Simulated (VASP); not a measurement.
# A single sheet of NbMoS4 in VASP, part 2 of 3

Wanted: how a single sheet of NbMoS4 relaxes, and what it costs to take an electron out.

VASP 6.6.1; LDA, spin-polarised, with small moments to start from; plane waves and PAW (S, Mo, Nb_pv).

So far. Step 2 (Relaxing the slab): The run ended after 7 ionic steps, 0.018 eV below its first step, once the forces on the free atoms met EDIFFG = -0.03.

## Step 3: Vacuum level and density of states

A static run writes the electrostatic potential without exchange and correlation (LVHAR), which is flat in the vacuum and gives the level to count from. The dipole correction cancels the field that unlike faces would set up across the vacuum.

Contents of INCAR:

```
SYSTEM = NbMoS4
PREC = Normal
ENCUT = 300
EDIFF = 1E-06
NELM = 120
ISMEAR = 0
SIGMA = 0.05
LREAL = .FALSE.
ALGO = Fast
GGA = CA
NBANDS = 39
ISPIN = 2
MAGMOM = 0.6 0.6 0 0 0 0
LMAXMIX = 4
LORBIT = 11
LWAVE = .TRUE.
LCHARG = .TRUE.
IDIPOL = 3
LDIPOL = .TRUE.
DIPOL = 0.5 0.5 0.5
LVHAR = .TRUE.
LVACPOTAV = .TRUE.
LELF = .TRUE.
NEDOS = 1500
```

Contents of POSCAR:

```
NbMoS4
1.0
    5.7030694290      0.0000000000      0.0000000000
    0.0000000000      3.2860748100      0.0000000000
    0.0000000000      0.0000000000     18.1184382997
S Mo Nb
4 1 1
Direct
    0.9896718587      0.0000000000      0.5845170483
    0.5028079186      0.5000000000      0.5828871562
    0.5028437931      0.5000000000      0.4170517239
    0.9896333434      0.0000000000      0.4154055805
    0.6650025507      0.0000000000      0.4999602134
    0.1589299545      0.5000000000      0.4999410347
```

Contents of KPOINTS:

```
Automatic mesh
0
Gamma
4 7 1
0 0 0
```

Contents of KPOINTS_OPT:

```
Line mode
14
Line-mode
Reciprocal
  0.00000000   0.00000000   0.00000000 GAMMA
 -0.50000000   0.00000000   0.00000000 X

 -0.50000000   0.00000000   0.00000000 X
 -0.50000000  -0.50000000   0.00000000 S

 -0.50000000  -0.50000000   0.00000000 S
  0.00000000  -0.50000000   0.00000000 Y

  0.00000000  -0.50000000   0.00000000 Y
  0.00000000   0.00000000   0.00000000 GAMMA

  0.00000000   0.00000000   0.00000000 GAMMA
 -0.50000000  -0.50000000   0.00000000 S
```

PAW data sets: S, Mo and Nb_pv (LDA family, release 64).

Run with:

```console
$ mpirun -np 2 vasp_std
```

The log of the run:

```text
[banner, memory and clock lines left out]
running    2 mpi-ranks, on    1 nodes
 distrk:  each k-point on    2 cores,    1 groups
 distr:  one band on    1 cores,    2 groups

 POSCAR found type information on POSCAR S MoNb
 POSCAR found :  3 types and       6 ions
 LDA part: xc-table for (Slater(with rela. corr.)+CA(PZ))
 , standard interpolation
|                                                                             |
|           W    W    AA    RRRRR   N    N  II  N    N   GGGG   !!!           |
|           W    W   A  A   R    R  NN   N  II  NN   N  G    G  !!!           |
|           W    W  A    A  R    R  N N  N  II  N N  N  G       !!!           |
|           W WW W  AAAAAA  RRRRR   N  N N  II  N  N N  G  GGG   !            |
|           WW  WW  A    A  R   R   N   NN  II  N   NN  G    G                |
|           W    W  A    A  R    R  N    N  II  N    N   GGGG   !!!           |
|                                                                             |
|     The number of bands has been changed from the values supplied in        |
|     The orbitals not found in the WAVECAR file will be initialized with     |
|     random numbers, which is usually adequate. For correlated               |
|     calculations, however, you should redo the groundstate calculation.     |
|     I found NBANDS = 39. Now, NBANDS = 40.                                  |
|                                                                             |

 POSCAR, INCAR and KPOINTS ok, starting setup
 FFT: planning ... GRIDC
 FFT: planning ... GRID_SOFT
 FFT: planning ... GRID
 WAVECAR not read
 entering main loop
       N       E                     dE             d eps       ncg     rms          rms(c)
DAV:   1     0.205762354624E+03    0.20576E+03   -0.12709E+04  2112   0.518E+02
DAV:   2    -0.272596394783E+02   -0.23302E+03   -0.22174E+03  2616   0.184E+02
DAV:   3    -0.503449977497E+02   -0.23085E+02   -0.22591E+02  2504   0.547E+01
DAV:   4    -0.510649445268E+02   -0.71995E+00   -0.71873E+00  2640   0.127E+01
DAV:   5    -0.510833349755E+02   -0.18390E-01   -0.18387E-01  2576   0.174E+00    0.373E+01
RMM:   6    -0.484139105164E+02    0.26694E+01   -0.72790E+00  2669   0.937E+00    0.131E+01
RMM:   7    -0.483411451088E+02    0.72765E-01   -0.18136E+00  2139   0.524E+00    0.120E+01
RMM:   8    -0.480834364457E+02    0.25771E+00   -0.15796E+00  2619   0.414E+00    0.389E+00
RMM:   9    -0.477767568258E+02    0.30668E+00   -0.31283E-01  2700   0.253E+00    0.147E+00
RMM:  10    -0.477757863485E+02    0.97048E-03   -0.50049E-02  2577   0.103E+00    0.112E+00
RMM:  11    -0.477868308225E+02   -0.11044E-01   -0.16699E-02  2770   0.513E-01    0.386E-01
RMM:  12    -0.477877382324E+02   -0.90741E-03   -0.38906E-03  2947   0.254E-01    0.282E-01
RMM:  13    -0.477932927049E+02   -0.55545E-02   -0.10947E-03  2861   0.122E-01    0.177E-01
RMM:  14    -0.477988185634E+02   -0.55259E-02   -0.93757E-04  2692   0.105E-01    0.140E-01
RMM:  15    -0.477989679437E+02   -0.14938E-03   -0.15259E-04  2863   0.623E-02    0.120E-01
RMM:  16    -0.477996529261E+02   -0.68498E-03   -0.27275E-04  2723   0.502E-02    0.396E-02
RMM:  17    -0.477998404229E+02   -0.18750E-03   -0.61392E-05  2957   0.318E-02    0.413E-02
RMM:  18    -0.477998357149E+02    0.47081E-05   -0.69944E-06  2718   0.114E-02    0.188E-02
RMM:  19    -0.477999039154E+02   -0.68200E-04   -0.84200E-06  2502   0.916E-03    0.457E-03
RMM:  20    -0.477999450524E+02   -0.41137E-04   -0.14099E-06  2083   0.524E-03    0.457E-03
RMM:  21    -0.477999785854E+02   -0.33533E-04   -0.46495E-07  2014   0.403E-03    0.263E-03
RMM:  22    -0.478000193247E+02   -0.40739E-04   -0.11239E-06  2172   0.334E-03    0.277E-03
RMM:  23    -0.478000343810E+02   -0.15056E-04   -0.49530E-07  2047   0.257E-03    0.528E-03
RMM:  24    -0.478000415219E+02   -0.71409E-05   -0.12086E-07  1672   0.204E-03    0.172E-03
RMM:  25    -0.478000469913E+02   -0.54694E-05   -0.23494E-07  1848   0.166E-03    0.844E-04
RMM:  26    -0.478000489724E+02   -0.19811E-05   -0.55159E-08  1628   0.138E-03    0.130E-03
RMM:  27    -0.478000496388E+02   -0.66635E-06   -0.22049E-08  1417   0.858E-04
|                                                                             |
|           W    W    AA    RRRRR   N    N  II  N    N   GGGG   !!!           |
|           W    W   A  A   R    R  NN   N  II  NN   N  G    G  !!!           |
|           W    W  A    A  R    R  N N  N  II  N N  N  G       !!!           |
|           W WW W  AAAAAA  RRRRR   N  N N  II  N  N N  G  GGG   !            |
|           WW  WW  A    A  R   R   N   NN  II  N   NN  G    G                |
|           W    W  A    A  R    R  N    N  II  N    N   GGGG   !!!           |
|                                                                             |
|     Did not find any points to average over, which means that no vacuum     |
|     field-free region was found. Please increase the size of  your cell     |
|     in the dimension of the dipole correction to obtain accurate            |
|     workfunction values.                                                    |
|                                                                             |

   1 F= -.47800050E+02 E0= -.47798337E+02  d E =-.342450E-02  mag=    -0.0001
 Start KPOINTS_OPT (optional k-point list driver)
k-point batch [1-12\70]
       N       E                     dE             ncg
DAV:   1    -0.250998190451E+04   -0.43300E+04     2144
DAV:   2    -0.524152936496E+04   -0.27315E+04     2416
DAV:   3    -0.553333006055E+04   -0.29180E+03     2448
DAV:   4    -0.554283075515E+04   -0.95007E+01     2592
DAV:   5    -0.554305091967E+04   -0.22016E+00     2568
DAV:   6    -0.554305837329E+04   -0.74536E-02     2768
DAV:   7    -0.554305859685E+04   -0.22357E-03     2688
DAV:   8    -0.554305860489E+04   -0.80407E-05     2432
DAV:   9    -0.554305860496E+04   -0.72996E-07     1608
[...]
k-point batch [61-70\70]
       N       E                     dE             ncg
DAV:   1    -0.198277795594E+04   -0.10024E+05     1760
DAV:   2    -0.422624726783E+04   -0.22435E+04     2224
DAV:   3    -0.443564359677E+04   -0.20940E+03     2056
DAV:   4    -0.444150248337E+04   -0.58589E+01     2208
DAV:   5    -0.444163574643E+04   -0.13326E+00     2104
DAV:   6    -0.444164139240E+04   -0.56460E-02     2248
DAV:   7    -0.444164167712E+04   -0.28472E-03     2136
DAV:   8    -0.444164169190E+04   -0.14780E-04     2136
DAV:   9    -0.444164169277E+04   -0.86608E-06     1560
 writing wavefunctions
```

The job ended after 78 s (2 MPI ranks of Intel Xeon 6975P-C (Granite Rapids), shared host; peak memory 0.47 GiB).

OUTCAR, selected parts (step 3):

```text
The static configuration has the point symmetry C_1h.

 Found     12 irreducible k-points:

   k-points           NKPTS =     12   k-points in BZ     NKDIM =     12   number of bands    NBANDS=     40

   NELECT =      41.0000    total number of electrons

 dipolmoment           0.000000      0.000000      0.000116 electrons x Angstroem

 E-fermi :  -2.7924

 spin component 1
 k-point     1 :       0.0000    0.0000    0.0000
  band No.  band energies     occupation
    ...
     16      -4.1513      1.00000
     17      -4.0111      1.00000
     18      -3.8816      1.00000
     19      -3.7733      1.00000
     20      -3.0292      1.00000
     21      -2.0295      0.00000
     22      -0.3443      0.00000
     23       0.0851      0.00000
     24       0.1023      0.00000
     25       0.1779      0.00000
    ...

 k-point     2 :       0.2500    0.0000    0.0000
  band No.  band energies     occupation
    ...
     16      -4.4347      1.00000
     17      -3.9868      1.00000
     18      -3.9824      1.00000
     19      -3.4809      1.00000
     20      -3.2605      1.00000
     21      -2.2450      0.00000
     22      -0.3750      0.00000
     23      -0.1055      0.00000
     24      -0.0732      0.00000
     25       0.4492      0.00000
    ...

 k-point     3 :       0.5000    0.0000    0.0000
  band No.  band energies     occupation
    ...
     16      -4.7892      1.00000
     17      -4.3713      1.00000
     18      -3.7385      1.00000
     19      -3.5767      1.00000
     20      -3.1387      1.00000
     21      -2.7649      0.21847
     22      -0.3696      0.00000
     23      -0.2979      0.00000
     24       0.0724      0.00000
     25       0.2595      0.00000
    ...

 k-point     4 :       0.0000    0.1429    0.0000
  band No.  band energies     occupation
    ...
     16      -4.6760      1.00000
     17      -4.5944      1.00000
     18      -4.0305      1.00000
     19      -3.4697      1.00000
     20      -2.8821      0.99439
     21      -2.2206      0.00000
     22      -0.5262      0.00000
     23      -0.0452      0.00000
     24       0.1050      0.00000
     25       0.4078      0.00000
    ...

  Total       -4.2019924     -3.6188721     -0.3507876      0.0000000      0.0000000      0.0003042
  in kB      -19.8270899    -17.0756382     -1.6551902      0.0000000      0.0000000      0.0014354
  external PRESSURE =     -12.8526394 kB  Pullay stress =       0.0000000 kB

 POSITION                                       TOTAL-FORCE (eV/Angst)
 -----------------------------------------------------------------------------------
      5.64417      0.00000     10.59054        -0.009621      0.000000     -0.007501
      2.86755      1.64304     10.56100        -0.003326      0.000000      0.015685
      2.86775      1.64304      7.55633        -0.003788      0.000000     -0.021533
      5.64395      0.00000      7.52650        -0.009313      0.000000      0.002198
      3.79256      0.00000      9.05850        -0.005236      0.000000      0.004848
      0.90639      1.64304      9.05815         0.031284      0.000000      0.006304
 -----------------------------------------------------------------------------------
    total drift:                                0.001761     -0.000000     -0.000199

  FREE ENERGIE OF THE ION-ELECTRON SYSTEM (eV)
  ---------------------------------------------------
  free  energy   TOTEN  =       -47.8000496388 eV

  energy  without entropy=      -47.7966251387  energy(sigma->0) =      -47.79833739

 vacuum level on the upper side and lower side of the slab         3.563         3.562

 total charge
# of ion       s       p       d       tot
------------------------------------------
    1        1.355   2.363   0.000   3.718
    2        1.356   2.341   0.000   3.698
    3        1.356   2.341   0.000   3.698
    4        1.355   2.363   0.000   3.718
    5        0.417   0.598   4.398   5.412
    6        0.352   6.436   3.109   9.897
--------------------------------------------------
tot          6.192  16.441   7.507  30.140

 magnetization (x)
# of ion       s       p       d       tot
------------------------------------------
    1       -0.000   0.000   0.000   0.000
    2       -0.000   0.000   0.000   0.000
    3        0.000  -0.000   0.000  -0.000
    4        0.000  -0.000   0.000   0.000
    5       -0.000  -0.000  -0.000  -0.000
    6       -0.000  -0.000  -0.000  -0.000
--------------------------------------------------
tot          0.000   0.000  -0.000  -0.000

[... 6 parts as in an earlier step ...]

[... 9 further parts left out ...]
```

With spin, VASP writes an ELF for each channel.

This step gave:

- electronic cycles: 27
- DOS at the Fermi level: 3.940 states/eV/cell
- dipole moment: 0, 0, 1.16e-4 e·Å
- vacuum levels: 3.563, 3.562 eV
- work functions of the upper and lower face: 6.355, 6.354 eV

Both spin channels agree. Electronic bands along the path, in eV, zero at the Fermi level; # counts the bands kept:

| point | #10 | #11 | #12 | #13 | #14 | #15 | #16 | #17 |
| --- | --- | --- | --- | --- | --- | --- | --- | --- |
| Γ | -1.22 | -1.09 | -0.98 | -0.24 | 0.76 | 2.45 | 2.88 | 2.89 |
| 0.46 of the way | -1.20 | -1.16 | -0.70 | -0.45 | 0.58 | 2.42 | 2.71 | 2.73 |
| X | -1.58 | -0.95 | -0.78 | -0.35 | 0.03 | 2.42 | 2.49 | 2.86 |
| 0.46 of the way | -1.79 | -0.88 | -0.74 | -0.59 | -0.20 | 2.18 | 2.67 | 2.89 |
| S | -1.28 | -1.04 | -0.98 | -0.30 | -0.17 | 2.05 | 2.79 | 2.97 |
| 0.46 of the way | -1.63 | -1.31 | -1.18 | -0.23 | -0.17 | 2.03 | 2.86 | 3.00 |
| Y | -2.57 | -1.28 | -1.02 | -0.23 | -0.21 | 1.97 | 2.86 | 3.01 |
| 0.46 of the way | -1.94 | -1.49 | -0.57 | -0.14 | 0.29 | 1.81 | 2.72 | 2.75 |
| Γ | -1.22 | -1.09 | -0.98 | -0.24 | 0.76 | 2.45 | 2.88 | 2.89 |
| 0.46 of the way | -1.87 | -1.16 | -0.80 | -0.29 | 0.03 | 2.30 | 2.67 | 2.93 |
| S | -1.28 | -1.04 | -0.98 | -0.30 | -0.17 | 2.05 | 2.79 | 2.97 |

Of the projections kept (S, Mo, Nb), the largest for each band there; the rest of the weight can lie on other orbitals:

| point | #10 | #11 | #12 | #13 | #14 | #15 | #16 | #17 |
| --- | --- | --- | --- | --- | --- | --- | --- | --- |
| Γ | S 0.82 | S 0.69 | S 0.78 | Mo 0.50 | Nb 0.42 | Mo 0.63 | S 0.46 | Mo 0.51 |
| X | S 0.53 | S 0.88 | S 0.87 | Mo 0.66 | Nb 0.55 | Mo 0.61 | Mo 0.53 | Mo 0.70 |
| S | S 0.72 | S 0.75 | S 0.78 | Mo 0.57 | Mo 0.37 | Mo 0.89 | Nb 0.54 | Nb 0.50 |
| Y | S 0.59 | S 0.72 | S 0.77 | Mo 0.58 | Mo 0.42 | Mo 0.88 | Nb 0.60 | Mo 0.42 |
| Γ | S 0.82 | S 0.69 | S 0.78 | Mo 0.50 | Nb 0.42 | Mo 0.63 | S 0.46 | Mo 0.51 |
| S | S 0.72 | S 0.75 | S 0.78 | Mo 0.57 | Mo 0.37 | Mo 0.89 | Nb 0.54 | Nb 0.50 |

The density of states has structure finer than the step of the table below, so its rows give means over 1 eV, whole bins alone (the curve runs from -12.0 to 7.98 eV). Peaks (eV: height): total -3.6: 13.9, 2.7: 15.4, 2.9: 14.4, 3.2: 12.3; S s -11.9: 7.04, -11.7: 7.54; S p -4.6: 3.72, -3.6: 4.44, -1.2: 4.43, -1.1: 4.29; Mo d -0.4: 4.65, 2.2: 3.38, 2.7: 5.50, 2.9: 3.77; Nb d 2.9: 5.39, 3.2: 4.34, 3.5: 3.95, 3.9: 3.40.

Table of density of states by energy, zero at the Fermi level; means over each step; values in states/eV/cell:

| energy (eV) | total | S s | S p | Mo d | Nb d |
| --- | --- | --- | --- | --- | --- |
| -11 | 0.0844 | 0.0566 | 4.2e-4 | 0.00490 | 0.00400 |
| -10 | 0 | 0 | 0 | 0 | 0 |
| -9 | 0 | 0 | 0 | 0 | 0 |
| -8 | 0 | 0 | 0 | 0 | 0 |
| -7 | 0 | 0 | 0 | 0 | 0 |
| -6 | 0 | 0 | 0 | 0 | 0 |
| -5 | 4.78 | 0.0466 | 1.46 | 0.689 | 0.409 |
| -4 | 4.12 | 0.133 | 1.37 | 0.510 | 0.302 |
| -3 | 5.95 | 0.0920 | 2.10 | 1.02 | 0.622 |
| -2 | 4.54 | 0.0156 | 1.70 | 0.662 | 0.644 |
| -1 | 4.75 | 0.0564 | 2.27 | 0.289 | 0.308 |
| 0 | 3.52 | 0.0251 | 0.507 | 1.21 | 0.849 |
| 1 | 0.343 | 0.00277 | 0.0493 | 0.0939 | 0.105 |
| 2 | 1.95 | 0.00437 | 0.272 | 1.10 | 0.195 |
| 3 | 7.19 | 0.0961 | 1.18 | 1.91 | 2.24 |
| 4 | 4.74 | 0.0998 | 0.851 | 1.01 | 1.53 |
| 5 | 2.28 | 0.0615 | 0.517 | 0.217 | 0.940 |
| 6 | 1.30 | 0.0400 | 0.0474 | 0.00982 | 0.0172 |
| 7 | 4.68 | 0.0829 | 0.192 | 0.0743 | 0.0879 |

Zero at the Fermi level. The planar average of the electrostatic potential by height:

| height (Å) | planar average of the electrostatic potential (eV) |
| --- | --- |
| 0 | 6.36 |
| 1 | 6.36 |
| 2 | 6.36 |
| 3 | 6.36 |
| 4 | 6.35 |
| 5 | 6.34 |
| 6 | 5.99 |
| 7 | -2.96 |
| 8 | -8.30 |
| 9 | -7.05 |
| 10 | -6.56 |
| 11 | -6.00 |
| 12 | 5.82 |
| 13 | 6.33 |
| 14 | 6.36 |
| 15 | 6.36 |
| 16 | 6.36 |
| 17 | 6.36 |
| 18 | 6.36 |

Density of states in the PAW spheres, an atom over height of the layer and energy from the Fermi level.

Values in states/eV, 22 rows by 4 columns, each cell a mean:
```
0.06 0.06 0.47 0.06
0.09 0.14 0.96 0.11
0.31 0.24 1.44 0.28
0.47 0.50 0.30 0.48
0.74 0.73 0.53 0.73
0.50 0.37 0.60 0.44
0.51 0.46 0.81 0.48
0.37 0.38 0.75 0.38
0.58 0.60 1.08 0.59
0.48 0.47 0.85 0.48
0.71 0.67 1.01 0.69
0.35 0.31 0.51 0.33
0.25 0.29 0.41 0.27
0.49 0.58 1.06 0.54
0.29 0.36 0.60 0.33
0.04 0.05 0.07 0.04
0.00 0.00 0.00 0.00
0.00 0.00 0.00 0.00
0.00 0.00 0.00 0.00
0.00 0.00 0.00 0.00
0.00 0.00 0.00 0.00
0.00 0.00 0.00 0.00
```
Columns: height of the layer (Å) from 7.5 to 10.6 (not evenly spaced); rows upwards: energy from the Fermi level (eV) from -7.9 to 0.5.

ELF of up spins in the ca plane at fractional y = 0.000, with atoms of S and Mo within 0.2 Å of it. It is the smooth field of the valence electrons, not physical close to the nuclei.

Ten even steps from '0' (0.00) to '9' (0.93), each cell a mean:
```
00000000000024799956742675799864000000000000
00000000000002479988731588998631400000000000
00000000001000124666410256653200020000000000
00000000000000000122100022210000000000000000
00000000000000000112100012100000000000000000
00000000000000000111100011100000000000000000
00000000000000000011111111100000000000000000
00000000000000000001123210000000000000000000
00000000000000000000123210000000000000000000
00000000000000001222233222211000000000000000
00000000000000246777533467765310000000000000
00000000000013589888742688898742000000000000
00000000000013799845742674699862000000000000
```
Columns run along c (18.1 Å), rows up along a (5.7 Å). Atoms in or near the plane, at fractional coordinates: S at (0.58, 0.99), S at (0.42, 0.99), Mo at (0.50, 0.67).

Electrostatic potential energy in the ca plane at fractional y = 0.000, with atoms of S and Mo within 0.2 Å of it. With pseudopotentials it is smooth inside the atoms' cores, unlike the true potential.

Ten even steps from '0' (-40 eV) to '9' (4 eV), each cell a mean:
```
99999999999999995000488710028999999999999999
99999999999999998424777752269999999999999999
99999999999999999887644578899999999999999999
99999999999999999997422368999999999999999999
99999999999999999997421358999999999999999999
99999999999999999998533478999999999999999999
99999999999999999998766789999999999999999999
99999999999999999999988999999999999999999999
99999999999999999999999999999999999999999999
99999999999999999999998999999999999999999999
99999999999999999878888887889999999999999999
99999999999999997313788851159999999999999999
99999999999999995000488710018999999999999999
```
Columns run along c (18.1 Å; values clipped at the 3rd and 97th percentile), rows up along a (5.7 Å). Atoms in or near the plane, at fractional coordinates: S at (0.58, 0.99), S at (0.42, 0.99), Mo at (0.50, 0.67).

Valence density in the ca plane at fractional y = 0.000, with atoms of S and Mo within 0.2 Å of it. It is the smooth field of the valence electrons, not physical close to the nuclei.

Values in units of 1e-1 e/Å³, 7 rows by 16 columns, each cell a mean:
```
0.0 0.0 0.0 0.0 0.0 1.5 8.4 6.8 5.5 8.9 2.7 0.1 0.0 0.0 0.0 0.0
0.0 0.0 0.0 0.0 0.0 0.3 2.6 5.7 6.2 3.2 0.5 0.0 0.0 0.0 0.0 0.0
0.0 0.0 0.0 0.0 0.0 0.1 1.1 6.2 7.6 1.5 0.2 0.0 0.0 0.0 0.0 0.0
0.0 0.0 0.0 0.0 0.0 0.1 0.9 2.5 2.8 1.1 0.2 0.0 0.0 0.0 0.0 0.0
0.0 0.0 0.0 0.0 0.0 0.1 0.5 1.1 1.2 0.6 0.1 0.0 0.0 0.0 0.0 0.0
0.0 0.0 0.0 0.0 0.0 0.4 2.6 2.4 2.2 2.9 0.6 0.0 0.0 0.0 0.0 0.0
0.0 0.0 0.0 0.0 0.0 1.6 7.9 6.6 5.3 8.3 2.9 0.1 0.0 0.0 0.0 0.0
```
Columns run along c (18.1 Å), rows up along a (5.7 Å). Atoms in or near the plane, at fractional coordinates: S at (0.58, 0.99), S at (0.42, 0.99), Mo at (0.50, 0.67).

The map of layer states is cut here 0.5 eV above the Fermi level, so it leaves out the states above that.

The vacuum level lies 6.36 eV above the Fermi level at the upper face; both faces agree, as the slab has next to no dipole.

The program found no field-free point at its default tolerance, but its printed level agrees with the flat part of the planar average.

On this mesh the fine structure of the density of states is sampling noise, and high empty states may be cut by the number of bands.

(Continued in part 3 of 3.)

[Lines on the potential files, build, host, timing and source positions are cut from VASP's logs without a mark.]

[Logs are printed without paths, hosts, clocks, repeated set-up lines and the standing remarks that a program may print on its own settings, such as how far it seeks lower states.]

[Hosts, paths, dates, database ids (printed as entryN), source tags and the programs' standing remarks are cut or masked in the printed files.]

[Runs that stopped without an error message from VASP are left out.]

[In band tables of VASP the shares of atoms and orbitals are scaled to a sum of 1 inside the atoms' spheres.]
